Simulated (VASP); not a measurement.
# HfAu2 (I4/mmm) in VASP: single point with PBEsol

Aim: the single point of HfAu2 with PBEsol.

Everything below comes from runs of VASP 6.6.1. Logs are shortened: lines on timing, memory, paths and dates and some standing lists are left out, and cuts for length are marked.

### 1 The cell of the first run

The structure is tetragonal, space group I4/mmm (No. 139). Conventional cell: a = 3.578 Å, b = 3.578 Å, c = 8.150 Å, α = 90.00°, β = 90.00°, γ = 90.00°. Hf (site symmetry 4/mmm) has 10 Au at 2.71 to 2.87 Å as nearest neighbours. Au (site symmetry 4mm) has 5 Hf at 2.71 to 2.87 Å and 5 Au at 2.73 to 2.87 Å as nearest neighbours.

The cell comes from a database or a generator and needn't be the stable form of this composition.

### 2 Single point, PBEsol (uniaxial strain along c, a, b and atoms relaxed: -6.0 %)

INCAR

```
ALGO     = Fast           # electronic algorithm
EDIFF    = 1E-6           # SCF threshold, eV
ENCUT    = 520            # plane-wave cutoff, eV
GGA      = PS             # functional
ISIF     = 2              # what is computed and relaxed
ISMEAR   = 0              # smearing method
LASPH    = True           # aspherical terms in the spheres
LCHARG   = False          # write CHGCAR
LREAL    = False          # projectors in reciprocal space
LWAVE    = False          # write WAVECAR
NBANDS   = 41             # bands
NELM     = 100            # most SCF steps
PREC     = Accurate       # precision mode
SIGMA    = 0.1            # smearing width, eV
```

KPOINTS

```
k-points
0
Gamma
  10 10 4
```

POSCAR

```
HfAu2
1.0
    3.5778808621      0.0000000000      0.0000000000
    0.0000000000      3.5778808621      0.0000000000
    0.0000000000      0.0000000000      8.1503904872
Hf Au
2 4
Direct
    0.0000000000      0.0000000000      0.0000000000
    0.5000000000      0.5000000000      0.5000000000
    0.5000000000      0.5000000000      0.1674431493
    0.0000000000      0.0000000000      0.3325568507
    0.0000000000      0.0000000000      0.6674431493
    0.5000000000      0.5000000000      0.8325568507
```

Potentials or basis: VASP PAW PBE potentials, release 64 (Hf_pv, Au).

On the command line:

```console
> cat potpaw_PBE.64/Hf_pv/POTCAR potpaw_PBE.64/Au/POTCAR > POTCAR
> mpirun -np 1 vasp_std > vasp.out
```

OUTCAR:

```text
EDIFF = 1E-6
   ENCUT = 520
   GGA = PS
   ISIF = 2
   ISMEAR = 0
   LASPH = True
   LREAL = False
   NELM = 100
   PREC = Accurate

 ion  position               nearest neighbor table
   1  0.000  0.000  0.000-   4 2.71   5 2.71   3 2.87   6 2.87   3 2.87   6 2.87   3 2.87   6 2.87
                             3 2.87   6 2.87
   2  0.500  0.500  0.500-   3 2.71   6 2.71   5 2.87   4 2.87   4 2.87   5 2.87   4 2.87   5 2.87
                             4 2.87   5 2.87
   3  0.500  0.500  0.167-   2 2.71   6 2.73   4 2.87   4 2.87   4 2.87   4 2.87   1 2.87   1 2.87
                             1 2.87   1 2.87
   4  0.000  0.000  0.333-   1 2.71   5 2.73   3 2.87   3 2.87   3 2.87   3 2.87   2 2.87   2 2.87
                             2 2.87   2 2.87
   5  0.000  0.000  0.667-   1 2.71   4 2.73   6 2.87   6 2.87   6 2.87   6 2.87   2 2.87   2 2.87
                             2 2.87   2 2.87
   6  0.500  0.500  0.833-   2 2.71   3 2.73   5 2.87   5 2.87   5 2.87   5 2.87   1 2.87   1 2.87
                             1 2.87   1 2.87

  LATTYP: Found a simple tetragonal cell.
 ALAT       =     3.5778808621
 C/A-ratio  =     2.2779938185

  Lattice vectors:

 A1 = (   3.5778808621,   0.0000000000,   0.0000000000)
 A2 = (   0.0000000000,   3.5778808621,   0.0000000000)
 A3 = (   0.0000000000,   0.0000000000,   8.1503904872)

Analysis of symmetry for initial positions (statically):
=====================================================================
 Subroutine PRICEL returns following result:

  LATTYP: Found a body centered tetragonal cell.
 ALAT       =     3.5778808621
 C/A-ratio  =     2.2779938185

  Lattice vectors:

 A1 = (   1.7889404310,  -1.7889404311,  -4.0751952436)
 A2 = (  -1.7889404310,   1.7889404311,  -4.0751952436)
 A3 = (   1.7889404310,   1.7889404310,   4.0751952436)

   2 primitive cells build up your supercell.

 Routine SETGRP: Setting up the symmetry group for a
 simple tetragonal supercell.

 Subroutine GETGRP returns: Found 16 space group operations
 (whereof 16 operations were pure point group operations)
 out of a pool of 16 trial point group operations.

The static configuration has the point symmetry D_4h.

Analysis of symmetry for dynamics (positions and initial velocities):
=====================================================================
 Subroutine PRICEL returns following result:

  LATTYP: Found a body centered tetragonal cell.
[... 123 lines left out ...]
   NSW    =      0    number of steps for IOM
   IBRION =     -1    ionic relax: 0-MD 1-quasi-New 2-CG
   NFREE  =      0    steps in history (QN), initial steepest desc. (CG)
   ISIF   =      2    stress and relaxation
   ISYM   =      2    0-nonsym 1-usesym 2-fastsym
   POTIM  = 0.5000    time-step for ionic-motion
   TEBEG  =    0.0;   TEEND  =   0.0 temperature during run
   PSTRESS=    0.0 pullay stress
   NELECT =      64.0000    total number of electrons
   NUPDOWN=      -1.0000    fix difference up-down
   EMIN   =  10.00;   EMAX   =-10.00  energy-range for DOS
   EFERMI =   0.00;   METHOD = LEGACY
   ISMEAR =     0;   SIGMA  =   0.10  broadening in eV -4-tet -1-fermi 0-gaus
   EFERMI_NEDOS =   21; number of points for ismear=-14 and -15
   IALGO  =     68    algorithm
   IMIX   =      4    mixing-type and parameters
     AMIX     =   0.40;   BMIX     =  1.00
     AMIX_MAG =   1.60;   BMIX_MAG =  1.00
  volume/ion in A,a.u.               =      17.39       117.35
  Fermi-wavevector in a.u.,A,eV,Ry     =   1.390992  2.628595 26.325368  1.934860
  Thomas-Fermi vector in A             =   2.514874
   LORBIT       =      0    0 simple, 1 ext, 2 COOP (PROOUT), +10 PAW based schemes
   GGA     = PS    functional components
   LHFCALC =     F    Hartree Fock is set to
   AEXX    =    0.0000 exact exchange contribution
   IVDW    =     0    specifies the selected vdW correction
   LEPSILON=     F    determine dielectric tensor
   LRPA    =     F    only Hartree local field effects (RPA)
 non-spin polarized calculation
 RMM-DIIS sequential band-by-band and
 Gauss-broadening in eV      SIGMA  =   0.10
  energy-cutoff  :      520.00
  volume of cell :      104.34
 maximum number of plane-waves:      2832
 NGX is ok and might be reduce to    28
   NGX = 13   NGY = 13   NGZ = 31

 number of electron      64.0000002 magnetization

 Free energy of the ion-electron system (eV)
  ---------------------------------------------------
  ext. energy  EPLUGINS =         0.00000000
  ---------------------------------------------------
  free energy    TOTEN  =       -40.12814904 eV

  energy without entropy =      -40.11506429  energy(sigma->0) =      -40.12160666

 E-fermi :   9.4170     XC(G=0): -12.7272

 val. band max:        9.3931346430   @ k =   0.1000   0.1000   0.2500
 cond. band min:       9.4248073550   @ k =   0.1000   0.1000   0.5000
 fundamental gap:      0.0316727120
 Fermi energy:         9.4170444018

 k-point     1 :       0.0000    0.0000    0.0000
  band No.  band energies     occupation
      1     -22.2428      2.00000
      2     -22.2254      2.00000
      3     -22.1959      2.00000
      4     -22.1959      2.00000
      5     -22.1927      2.00000
      6     -22.1927      2.00000
[... 1045 lines left out ...]
     40      13.0186      0.00000
     41      13.1168      0.00000

 [... further k-points ...]

------------------------ aborting loop because EDIFF is reached ----------------------------------------

  FORCE on cell =-STRESS in cart. coord.  units (eV):
  Direction    XX          YY          ZZ          XY          YZ          ZX
  --------------------------------------------------------------------------------------
  -------------------------------------------------------------------------------------
  Total        1.2221290      1.2221290     12.9356066      0.0000000      0.0000000      0.0000000
  in kB       18.7671130     18.7671130    198.6402329      0.0000000      0.0000000      0.0000000
  external PRESSURE =      78.7248197 kB  Pullay stress =       0.0000000 kB

 VOLUME and BASIS-vectors are now :
 -----------------------------------------------------------------------------
  energy-cutoff  :      520.00
  volume of cell :      104.34
      direct lattice vectors                 reciprocal lattice vectors
     3.577880862  0.000000000  0.000000000     0.279495053  0.000000000  0.000000000
     0.000000000  3.577880862  0.000000000     0.000000000  0.279495053  0.000000000
     0.000000000  0.000000000  8.150390487     0.000000000  0.000000000  0.122693508

 POSITION                                       TOTAL-FORCE (eV/Angst)
 -----------------------------------------------------------------------------------
      0.00000      0.00000      0.00000         0.000000     -0.000000      0.000000
      1.78894      1.78894      4.07520         0.000000     -0.000000      0.000000
      1.78894      1.78894      1.36473        -0.000000     -0.000000     -0.020354
      0.00000      0.00000      2.71047         0.000000      0.000000      0.020354
      0.00000      0.00000      5.43992         0.000000      0.000000     -0.020354
      1.78894      1.78894      6.78566        -0.000000     -0.000000      0.020354
 -----------------------------------------------------------------------------------
    total drift:                                0.000000      0.000000      0.000000

  FREE ENERGIE OF THE ION-ELECTRON SYSTEM (eV)
  ---------------------------------------------------
  free  energy   TOTEN  =       -40.1281490368 eV

  energy  without entropy=      -40.1150642860  energy(sigma->0) =      -40.12160666
```

Run time: 5.1 min. Hardware: 1 thread of Intel Xeon Platinum 8259CL at 2.50GHz (Skylake/Cascade Lake), shared host; peak memory 0.36 GiB.

Results:

```
Free energy            : -40.1281 eV
Pressure               : 7.9 GPa
Largest force          : 0.020 eV/Å
Band gap on the k mesh : none (metal or under the smearing width)
```

Forces in eV/Å, atoms in the order of the input:
```
Hf   0.000  0.000  0.000
Hf   0.000  0.000  0.000
Au   0.000  0.000 -0.020
Au   0.000  0.000  0.020
Au   0.000  0.000 -0.020
Au   0.000  0.000  0.020
```

Caveat: the PAW data sets were made with another functional, which shifts forces and pressure a little. Spin-orbit coupling is left out, which matters for the levels of Au, Hf.
